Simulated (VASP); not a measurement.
## Ca8SF15 (a cell with a defect) (Fluorite): electric field gradients with PBE

Crystal: Ca8SF15 (a cell with a defect) (Fluorite).

```
Ca S F
1.0
     0.00000    5.46200    5.46200
     5.46200    0.00000    5.46200
     5.46200    5.46200    0.00000
Ca S F
8 1 15
Direct
  0.00000 0.00000 0.00000
  0.00000 0.00000 0.50000
  0.00000 0.50000 0.00000
  0.00000 0.50000 0.50000
  0.50000 0.00000 0.00000
  0.50000 0.00000 0.50000
  0.50000 0.50000 0.00000
  0.50000 0.50000 0.50000
  0.12500 0.12500 0.12500
  0.12500 0.12500 0.62500
  0.12500 0.62500 0.12500
  0.12500 0.62500 0.62500
  0.62500 0.12500 0.12500
  0.62500 0.12500 0.62500
  0.62500 0.62500 0.12500
  0.62500 0.62500 0.62500
  0.37500 0.37500 0.37500
  0.37500 0.37500 0.87500
  0.37500 0.87500 0.37500
  0.37500 0.87500 0.87500
  0.87500 0.37500 0.37500
  0.87500 0.37500 0.87500
  0.87500 0.87500 0.37500
  0.87500 0.87500 0.87500
```

- Program: VASP 6.6.1
- Task: electric field gradients
- Functional: PBE
- Potentials or basis: VASP PAW PBE potentials, release 64 (Ca_sv, S, F)
- Cutoff: 520 eV
- k mesh: 3 × 3 × 3
- Occupations: fermi-dirac, width 0.01 eV
- Spin: no spin polarisation
- Dipole correction: no
- Charge: -1
- Further INCAR settings: LREAL = Auto; ALGO = Fast; EDIFF = 1e-08; NBANDS = 114; NELECT = 192.0

* Largest force: 1.854 eV/Å
* Band gap on the k mesh: 4.32 eV, direct

Forces on the atoms (eV/Å):
```
Ca  -1.070 -1.070 -1.070
Ca   1.070  1.070 -1.070
Ca   1.070 -1.070  1.070
Ca   0.003 -0.003 -0.003
Ca  -1.070  1.070  1.070
Ca  -0.003  0.003 -0.003
Ca  -0.003 -0.003  0.003
Ca   0.003  0.003  0.003
S    0.000  0.000  0.000
F    0.000  0.000  0.179
F    0.000  0.179  0.000
F   -0.179  0.000  0.000
F    0.179  0.000  0.000
F    0.000 -0.179  0.000
F    0.000  0.000 -0.179
F    0.000  0.000  0.000
F    0.000  0.000  0.000
F    0.000  0.000  1.271
F    0.000  1.271  0.000
F   -1.271  0.000  0.000
F    1.271  0.000  0.000
F    0.000 -1.271  0.000
F    0.000  0.000 -1.271
F    0.000  0.000  0.000
```

Levels at points of the mesh, in eV from the valence-band top:
```
           k point  band 93  band 94  band 95  band 96  band 97  band 98  band 99  band 100
(0.00, 0.00, 0.00)    -3.19     0.00     0.00     0.00     4.32     4.96     4.96      4.96
```

Electric field gradients, principal values (V/Å²):
| atom | Vxx | Vyy | Vzz |
| --- | --- | --- | --- |
| 1 Ca | 19.519 | 19.519 | -39.039 |
| 2 Ca | 19.519 | 19.519 | -39.038 |
| 3 Ca | 19.519 | 19.519 | -39.038 |
| 4 Ca | -1.483 | -1.483 | 2.966 |
| 5 Ca | 19.519 | 19.519 | -39.038 |
| 6 Ca | -1.483 | -1.483 | 2.966 |
| 7 Ca | -1.483 | -1.483 | 2.966 |
| 8 Ca | -1.483 | -1.483 | 2.965 |
| 9 S | 0.000 | 0.000 | -0.001 |
| 10 F | 0.849 | 4.748 | -5.598 |
| 11 F | 0.849 | 4.748 | -5.598 |
| 12 F | 0.849 | 4.744 | -5.593 |
| 13 F | 0.849 | 4.748 | -5.598 |
| 14 F | 0.849 | 4.744 | -5.593 |
| 15 F | 0.849 | 4.744 | -5.593 |
| 16 F | 0.002 | 0.002 | -0.003 |
| 17 F | 0.002 | 0.002 | -0.003 |
| 18 F | 5.115 | 6.674 | -11.789 |
| 19 F | 5.115 | 6.674 | -11.789 |
| 20 F | 5.112 | 6.678 | -11.789 |
| 21 F | 5.115 | 6.674 | -11.789 |
| 22 F | 5.112 | 6.678 | -11.789 |
| 23 F | 5.112 | 6.678 | -11.789 |
| 24 F | 0.002 | 0.002 | -0.004 |

Run time: 29 min on 1 thread of Intel(R) Xeon(R) Platinum 8259CL CPU @ 2.50GHz (Skylake/Cascade Lake), on a shared host, peak memory 0.54 GiB.

Caveat: the cell carries a net charge on a neutralising background, which shifts energy and pressure; the cell is charged against a uniform background, so pressure and absolute levels hang on convention. A hybrid or GW would open this gap; PBE tends to underestimate it.
